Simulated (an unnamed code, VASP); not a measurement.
**K2S in two plane-wave programs**

Wanted: the spread between two codes on one cell, functional and k mesh. The cell is taken from a series of VASP runs on this material, whose earlier steps may have relaxed, scaled or displaced it; both programs get it as it stands.

Program: the unnamed code. Level of theory: plane waves, with VASP 6.6.1 beside it; relaxation of cell and atoms at LDA and relaxation of cell and atoms at PBEsol with D3(BJ). Results are calculated unless marked as measured.

**1. Starting point**

The structure is cubic, space group Fm-3m (No. 225). Conventional cell: a = 7.198 Å, b = 7.198 Å, c = 7.198 Å, α = 90.00°, β = 90.00°, γ = 90.00°. Nearest to K lie 4 S at 3.12 Å. S has 8 K at 3.12 Å nearest. Farther neighbours and most contacts between anions are not listed.

Structure file:

```cif
data_structure
_symmetry_space_group_name_H-M 'Fm-3m'
_symmetry_Int_Tables_number 225
_cell_length_a 7.1979
_cell_length_b 7.1979
_cell_length_c 7.1979
_cell_angle_alpha 90.000
_cell_angle_beta 90.000
_cell_angle_gamma 90.000
_cell_volume 372.92
loop_
_atom_site_label
_atom_site_type_symbol
_atom_site_symmetry_multiplicity
_atom_site_Wyckoff_symbol
_atom_site_fract_x
_atom_site_fract_y
_atom_site_fract_z
_atom_site_occupancy
K1 K 8 c 0.25000 0.25000 0.75000 1
S1 S 4 a 0.00000 0.00000 0.00000 1
```

**2. The unnamed code: relaxation of cell and atoms, LDA**

The unnamed code runs on its default PAW (the set named soft_2) files.

The relaxed volume is the usual yardstick between codes: its relative difference is about their pressure difference at one cell divided by the bulk modulus.

input.yaml reads:

```yaml
crystal:
  lattice:
    - [0.0, 3.598956081, 3.598956081]
    - [3.598956081, 0.0, 3.598956081]
    - [3.598956081, 3.598956081, 0.0]
  atoms:
    - { symbol: K, position: [0.75, 0.75, 0.75] }
    - { symbol: K, position: [0.25, 0.25, 0.25] }
    - { symbol: S, position: [0.0, 0.0, 0.0] }
hamiltonian:
  xc: lda
  pseudopotentials: { kind: paw }
kpoints:
  mp_grid: { grid: [6, 6, 6] }
scf:
  occupations: { method: gaussian, width: 0.03 }
relax:
  f_tol: 0.01
  max_steps: 60
  cell: { stress_tol: 0.05 }
output:
  forces: true
  stress: true
```

Launch:

```
dft run input.yaml --threads 4 --pin off --max-ram 9216MiB --backend cpu --events-out ev --progress --plain --runs-dir out
```

Numbers of over 12 decimals in the logs are rounded to 6 here.

The program printed:

```text
Engine: dft, aarch64-unknown-linux-gnu
Pseudopotentials: kind: paw
Pseudopotential: K, paw, valence charge 9, recommended cutoff 420 eV (normal), K.paw
Pseudopotential: S, paw, valence charge 6, recommended cutoff 420 eV (normal), S.paw
Functional definition: SPW92
  exchange = slater_x
  correlation = pw_c
Crystal: 3 atoms, lattice volume = 93.231 Å³
Basis set: ecut = 420 eV, 1837 PW (Γ)
Bands: 16, of which v1, the nominal top of the filled ones, is band 12 counted from 1 (11 counted from 0)
Symmetry: 48 space group operations
Space group: Fm-3m (ITA 225), of the structure as read, at distance tolerance 4.5e-5 Å
k-points: 16 of 216
Non-local potential: K, projectors of the file, l = 0: 3, l = 1: 2, l = 2: 2
Non-local potential: S, projectors of the file, l = 0: 2, l = 1: 2, l = 2: 2
PAW form: soft (Blöchl's): semilocal exchange-correlation on the pseudo side does not see the compensation charge
PAW frozen core: K, regenerated for the run's functional, and the local potential with it (the file was generated under x = pbe(κ = 0.804, μ = 0.219515), c = pbe(β = 0.066725))
PAW frozen core: S, regenerated for the run's functional, and the local potential with it (the file was generated under x = pbe(κ = 0.804, μ = 0.219515), c = pbe(β = 0.066725))
PAW one-centre angular grid: K, 110 points (default); XC on 64 Gauss nodes
PAW one-centre angular grid: S, 110 points (default); XC on 64 Gauss nodes
Initial density: superposition of atomic densities (neutral atoms: chi_scale 0, normalization atom), corrected by the library's trained network
Initial wavefunctions: pseudopotential atomic-orbital guess
Functional: x = slater, c = lda
SCF iter   1: F=—  HF=-3865.454172 eV  |F-HF|=—  |Δ(HF+E_count)|=         —  Δρ=5.47e-3  dr2=2.66e-2  ethr=1.77e-3  ⟨swp⟩=6.3  Hψ=1440  notcnv=0
preconditioner: auto → none  [insulator: Δε(μ)=2.204 eV  Ē_g=13.774 eV  σ=0.030 eV  W_gap=1.00  n_scr=14 (ndim 8)  ℏωp=17.2 eV  f_vac=0.125  D(μ)=0.00/eV (n_scr^D=0)  ε∞_Penn≈2.6]
SCF iter   2: F=—  HF=-3865.444969 eV  |F-HF|=—  |Δ(HF+E_count)|=   9.20e-3  Δρ=2.67e-3  dr2=3.24e-3  ethr=1.11e-4  ⟨swp⟩=2.6  Hψ=564  notcnv=0
SCF iter   3: F=—  HF=-3865.444010 eV  |F-HF|=—  |Δ(HF+E_count)|=   9.59e-4  Δρ=1.16e-3  dr2=8.53e-4  ethr=1.35e-5  ⟨swp⟩=2.0  Hψ=320  notcnv=0
SCF iter   4: F=—  HF=-3865.443765 eV  |F-HF|=—  |Δ(HF+E_count)|=   2.45e-4  Δρ=1.48e-4  dr2=1.57e-5  ethr=3.55e-6  ⟨swp⟩=2.0  Hψ=302  notcnv=0
SCF iter   5: F=—  HF=-3865.443763 eV  |F-HF|=—  |Δ(HF+E_count)|=   2.08e-6  Δρ=1.79e-5  dr2=1.74e-7  ethr=6.56e-8  ⟨swp⟩=2.1  Hψ=328  notcnv=0
SCF iter   6: F=-3865.443763 eV  HF=-3865.443763 eV  |F-HF|=3.07e-9  |Δ(HF+E_count)|=   8.58e-8  Δρ=2.10e-6  dr2=5.06e-9  ethr=4.17e-10  ⟨swp⟩=4.0  Hψ=887  notcnv=0
SCF 1 converged in 6 iterations: F = -3865.443763 eV  dr2 = 5.06e-9
  greatest PAW one-centre occupation: 0.985 electrons in one spin orbital (limit 2), on the K atom at site 1 (counted from 0), in its partial waves of l = 0
relax step   1: F+E_penalty+E_count = -3865.44376310 eV  Δ(F+E_penalty+E_count) = +0.000e0 eV  max|allowed force component| = 1.388e-17 eV/Å  Δτ_max = 0.0000 Å  P = -0.074 GPa  Ω = 93.231 Å³  (6 SCF iters, dr2 threshold 1.00e-7 eV, accepted)
[...]
relax step   2: F+E_penalty+E_count = -3865.44382870 eV  Δ(F+E_penalty+E_count) = -6.560e-5 eV  max|allowed force component| = 4.318e-17 eV/Å  Δτ_max = 0.0000 Å  P = -0.026 GPa  Ω = 93.038 Å³  energy of the carried Pulay correction = +5.673e-6 eV  (5 SCF iters, dr2 threshold 1.37e-8 eV, accepted)
[...]
relax step   3: F+E_penalty+E_count = -3865.44382186 eV  Δ(F+E_penalty+E_count) = +6.835e-6 eV  max|allowed force component| = 6.476e-17 eV/Å  Δτ_max = 0.0000 Å  P = -0.026 GPa  Ω = 93.038 Å³  stress off target by 2.57e-2 GPa  SCF on the basis re-selected at this cell (its energy is not comparable with the rows above)  (4 SCF iters)
basis re-selected at this cell: Δ(F+E_penalty+E_count) = +6.835e-6 eV, ΔP = -0.000 GPa vs the last step (what re-selecting the basis moved, of the pressure what is left beyond the Pulay correction that the steps carried, after the strain that the cell walked since its last selection, with what the two solves' SCF thresholds leave and, on support functions, any second-order correction that the steps lacked; it is no m [...]
SCF converged after 4 iterations
Free energy (F): -3865.443822 eV
Harris-Foulkes:  -3865.443822 eV  (|F-HF|=3.64e-12)
Internal energy: -3865.443822 eV  (E = F + TS)
E sigma→0 (E₀):  -3865.443822 eV
Fermi energy:    4.052744 eV
--- Per-component energies (eV) ---
  E_band       = -215.072208
  E_kinetic    = 616.324810
  E_local      = -1324.085299  (includes V_loc(G=0)·N_el)
  E_nonlocal   = 60.426000
  E_hartree    = 457.644888
  E_xc         = -363.367011
  E_vxc        = -416.325219  (∫ρ·V_xc dr)
  E_paw        = -2054.296832  (= ΣΔE_a)
  E_vpaw       = -66.702244  (= ΣTr[D̂ρ^β])
  E_aug_tail   = -0.000005  (compensation charges beyond the density's cutoff)
  E_ewald      = -1258.758571
  E_core_change = 0.668197  (= ΣΔE_core)
  E_smearing   = -0.000000  (= −TS)
  E_closure    = 0.000000  (closes the sum)
  Σ components = -3865.443822   (vs F -3865.443822, Δ=0.00e0)
--- Forces (eV/Å), atoms counted from 1 ---
  atom   1  K      0.00000000     0.00000000     0.00000000
  atom   2  K     -0.00000000    -0.00000000    -0.00000000
  atom   3  S     -0.00000000     0.00000000    -0.00000000
  max |Σ_I F_I| component: 2.78e-17 eV/Å
--- Stress (GPa, compression-positive) ---
       -0.025732      -0.000000      -0.000000
       -0.000000      -0.025732      -0.000000
       -0.000000      -0.000000      -0.025732
  P = ⅓ Tr σ = -0.0257 GPa (-0.257 kbar)
--- Relaxed structure (2 steps of the walk, 2 accepted, 1 SCFs on fresh bases) ---
  F+E_penalty+E_count = -3865.44382186 eV   max|allowed force component| = 6.476e-17 eV/Å   (the final SCF, on the basis selected at the relaxed cell)
  cell:  # Å, volume = 93.0383 Å³
    - [0, 3.596477, 3.596477]
    - [3.596477, 0, 3.596477]
    - [3.596477, 3.596477, 0]
  atoms:
    - { symbol: K, position: [0.75, 0.75, 0.75] }
    - { symbol: K, position: [0.25, 0.25, 0.25] }
    - { symbol: S, position: [0, 0, 0] }
```

The job ended after 1 s (4 threads of Arm Neoverse V2, shared host; peak memory 0.34 GiB).

**3. VASP: relaxation of cell and atoms, LDA**

The same cell, functional (in two slightly different forms), mesh and smearing now go to VASP, with its own data sets and cutoff.

Lines of VASP's logs that name or quote its potential files are left out.

INCAR reads:

```
SYSTEM = K2S
PREC = Accurate
ENCUT = 450
EDIFF = 1E-06
NELM = 100
ISMEAR = 0
SIGMA = 0.03
LREAL = .FALSE.
ALGO = Normal
GGA = CA
NBANDS = 18
LORBIT = 11
LWAVE = .FALSE.
LCHARG = .FALSE.
KPAR = 4
IBRION = 2
NSW = 50
ISIF = 3
EDIFFG = -0.006
```

POSCAR reads:

```
K2S
1.0
    0.0000000000      3.5989560810      3.5989560810
    3.5989560810      0.0000000000      3.5989560810
    3.5989560810      3.5989560810      0.0000000000
K S
2 1
Direct
    0.7500000000      0.7500000000      0.7500000000
    0.2500000000      0.2500000000      0.2500000000
    0.0000000000      0.0000000000      0.0000000000
```

KPOINTS reads:

```
Automatic mesh
0
Gamma
6 6 6
0 0 0
```

The projector-augmented-wave data sets are K_sv and S (LDA family, release 64).

Launch:

```
mpirun -np 4 vasp_std
```

The program printed:

```text
[banner, memory and clock lines left out]
running    4 mpi-ranks, on    1 nodes
 distrk:  each k-point on    1 cores,    4 groups
 distr:  one band on    1 cores,    1 groups

 POSCAR found type information on POSCAR K S
 POSCAR found :  2 types and       3 ions
 LDA part: xc-table for (Slater(with rela. corr.)+CA(PZ))
 , standard interpolation
 POSCAR, INCAR and KPOINTS ok, starting setup
 FFT: planning ... GRIDC
 FFT: planning ... GRID_SOFT
 FFT: planning ... GRID
 WAVECAR not read
 entering main loop
       N       E                     dE             d eps       ncg     rms          rms(c)
DAV:   1     0.149888613668E+03    0.14989E+03   -0.10052E+04   576   0.104E+03
DAV:   2     0.735614965984E+00   -0.14915E+03   -0.14523E+03   640   0.325E+02
DAV:   3    -0.115099102469E+02   -0.12246E+02   -0.12209E+02  1062   0.683E+01
DAV:   4    -0.117870188420E+02   -0.27711E+00   -0.27696E+00   838   0.975E+00
DAV:   5    -0.117979588170E+02   -0.10940E-01   -0.10939E-01   918   0.134E+00    0.603E+00
DAV:   6    -0.105133376401E+02    0.12846E+01   -0.37387E+00   714   0.815E+00    0.527E+00
DAV:   7    -0.104217239413E+02    0.91614E-01   -0.89978E-01   726   0.341E+00    0.410E+00
DAV:   8    -0.104320287967E+02   -0.10305E-01   -0.37704E-01   624   0.263E+00    0.176E+00
DAV:   9    -0.104051203723E+02    0.26908E-01   -0.14104E-01   644   0.130E+00    0.531E-01
DAV:  10    -0.104068065840E+02   -0.16862E-02   -0.74580E-03   732   0.401E-01    0.140E-01
DAV:  11    -0.104067504223E+02    0.56162E-04   -0.11397E-03   734   0.118E-01    0.150E-01
DAV:  12    -0.104067707019E+02   -0.20280E-04   -0.10652E-04   782   0.437E-02    0.915E-02
DAV:  13    -0.104067727754E+02   -0.20735E-05   -0.42509E-05   864   0.322E-02    0.684E-03
DAV:  14    -0.104067731613E+02   -0.38591E-06   -0.18820E-06   612   0.111E-02
   1 F= -.10406773E+02 E0= -.10406773E+02  d E =-.104068E+02
 curvature:   0.00 expect dE= 0.000E+00 dE for cont linesearch  0.000E+00
 trial: gam= 0.00000 g(F)=  0.220E-51 g(S)=  0.558E-05 ort = 0.000E+00 (trialstep = 0.100E+01)
 search vector abs. value=  0.558E-05
 reached required accuracy - stopping structural energy minimisation
```

OUTCAR, selected parts (step 3):

```text
ion  position               nearest neighbor table
   1  0.750  0.750  0.750-   3 3.12   3 3.12   3 3.12   3 3.12   2 3.60   2 3.60   2 3.60   2 3.60
                             2 3.60   2 3.60
   2  0.250  0.250  0.250-   3 3.12   3 3.12   3 3.12   3 3.12   1 3.60   1 3.60   1 3.60   1 3.60
                             1 3.60   1 3.60
   3  0.000  0.000  0.000-   1 3.12   1 3.12   1 3.12   2 3.12   2 3.12   2 3.12   2 3.12   1 3.12

  LATTYP: Found a face centered cubic cell.
 ALAT       =     7.1979121620

 Subroutine GETGRP returns: Found 48 space group operations
 (whereof 48 operations were pure point group operations)

The static configuration has the point symmetry O_h .

 Found     16 irreducible k-points:

   k-points           NKPTS =     16   k-points in BZ     NKDIM =     16   number of bands    NBANDS=     18

   dimension x,y,z NGX =    36 NGY =   36 NGZ =   36
   dimension x,y,z NGXF=    72 NGYF=   72 NGZF=   72

   ENCUT  =  450.0 eV  33.07 Ry    5.75 a.u.   8.80  8.80  8.80*2*pi/ulx,y,z

   NELECT =      24.0000    total number of electrons

 k-points in reciprocal lattice and weights: Automatic mesh
   0.00000000  0.00000000  0.00000000       0.005
   0.16666667  0.00000000  0.00000000       0.037
   0.33333333  0.00000000  0.00000000       0.037
   0.50000000  0.00000000  0.00000000       0.019
   0.16666667  0.16666667  0.00000000       0.028
   0.33333333  0.16666667  0.00000000       0.111
   0.50000000  0.16666667  0.00000000       0.111
  -0.33333333  0.16666667  0.00000000       0.111
  -0.16666667  0.16666667  0.00000000       0.056
[...]
-0.33333333  0.33333333  0.16666667       0.111
  -0.33333333  0.50000000  0.16666667       0.056

 average (electrostatic) potential at core
       1 -35.8643       2 -35.8643       3 -89.4069

 E-fermi :  -0.1188

 k-point     1 :       0.0000    0.0000    0.0000
  band No.  band energies     occupation
    ...
      8     -12.5406      2.00000
      9      -9.9522      2.00000
     10      -0.6134      2.00000
     11      -0.6134      2.00000
     12      -0.6134      2.00000
     13       1.9965      0.00000
     14       4.9434      0.00000
     15       4.9434      0.00000
     16       7.2565      0.00000
     17       7.2565      0.00000
    ...

 k-point     2 :       0.1667    0.0000    0.0000
  band No.  band energies     occupation
    ...
      8     -12.5652      2.00000
      9      -9.8685      2.00000
     10      -0.8024      2.00000
     11      -0.5676      2.00000
     12      -0.5676      2.00000
     13       2.5998      0.00000
     14       5.0079      0.00000
     15       5.0079      0.00000
     16       6.6330      0.00000
     17       7.3815      0.00000
    ...

 k-point     3 :       0.3333    0.0000    0.0000
  band No.  band energies     occupation
    ...
      8     -12.6298      2.00000
      9      -9.7176      2.00000
     10      -0.9896      2.00000
     11      -0.4745      2.00000
     12      -0.4745      2.00000
     13       3.6582      0.00000
     14       5.2279      0.00000
     15       5.2279      0.00000
     16       5.6734      0.00000
     17       7.2867      0.00000
    ...

  Total        0.0107570      0.0107570      0.0107570     -0.0000000      0.0000000      0.0000000
  in kB        0.1848588      0.1848588      0.1848588     -0.0000000      0.0000000      0.0000000
  external PRESSURE =       0.1848588 kB  Pullay stress =       0.0000000 kB

  energy-cutoff  :      450.00
  volume of cell :       93.23
      direct lattice vectors                 reciprocal lattice vectors
     0.000000000  3.598956081  3.598956081    -0.138929175  0.138929175  0.138929175
     3.598956081  0.000000000  3.598956081     0.138929175 -0.138929175  0.138929175
     3.598956081  3.598956081  0.000000000     0.138929175  0.138929175 -0.138929175

 POSITION                                       TOTAL-FORCE (eV/Angst)
 -----------------------------------------------------------------------------------
      5.39843      5.39843      5.39843         0.000000      0.000000      0.000000
      1.79948      1.79948      1.79948        -0.000000     -0.000000     -0.000000
      0.00000      0.00000      0.00000        -0.000000     -0.000000     -0.000000
 -----------------------------------------------------------------------------------
    total drift:                                0.000000      0.000000      0.000000

  FREE ENERGIE OF THE ION-ELECTRON SYSTEM (eV)
  ---------------------------------------------------
  free  energy   TOTEN  =       -10.4067731613 eV

  energy  without entropy=      -10.4067731613  energy(sigma->0) =      -10.40677316

 reached required accuracy - stopping structural energy minimisation

 total charge
# of ion       s       p       d       tot
------------------------------------------
    1        1.968   5.560   0.044   7.572
    2        1.968   5.560   0.044   7.572
    3        1.316   2.402   0.000   3.717
--------------------------------------------------
tot          5.252  13.522   0.087  18.861

[... 3 further parts left out ...]
```

CONTCAR:

```
K2S
   1.00000000000000
     0.0000000000000000    3.5989560809999999    3.5989560809999999
     3.5989560809999999    0.0000000000000000    3.5989560809999999
     3.5989560809999999    3.5989560809999999    0.0000000000000000
  K               S
     2     1
Direct
     0.7500000000000000    0.7500000000000000    0.7500000000000000
     0.2500000000000000    0.2500000000000000    0.2500000000000000
     0.0000000000000000    0.0000000000000000    0.0000000000000000
```

**4. Comparison**

Known differences besides the potentials themselves: the two LDA forms differ slightly; both relaxations stop at a tolerance, which leaves soft axes loose, and VASP keeps its plane-wave basis; the cutoff is 420 eV in the unnamed code and 450 eV in VASP; VASP's log shows a relativistic correction to its local exchange, the unnamed code's none; the unnamed code adds a Pulay correction to the stress that steers its cell, VASP none. Total energies have different zeros and are not compared.

Compared:

```csv
quantity,unnamed code,VASP,difference
volume (Å³),93.04,93.23,-0.21 %
"edge a after relaxation, in the typed setting (Å)",5.086,5.090,-0.07 %
```

The walks stopped with -0.03 GPa left in the unnamed code and 0.02 GPa in VASP; each walk ends within a tolerance, so the volume difference is uncertain by about these residues over the bulk modulus, most in soft cells.

(Part 1 of 2 ends here.)

[Lines on the potential files, build, host, timing and source positions are cut from VASP's logs without a mark.]

[Logs are printed without paths, hosts, clocks, repeated set-up lines and the standing remarks that a program may print on its own settings, such as how far it seeks lower states.]

[Hosts, paths, dates, database ids (printed as entryN), source tags and the programs' standing remarks are cut or masked in the printed files.]
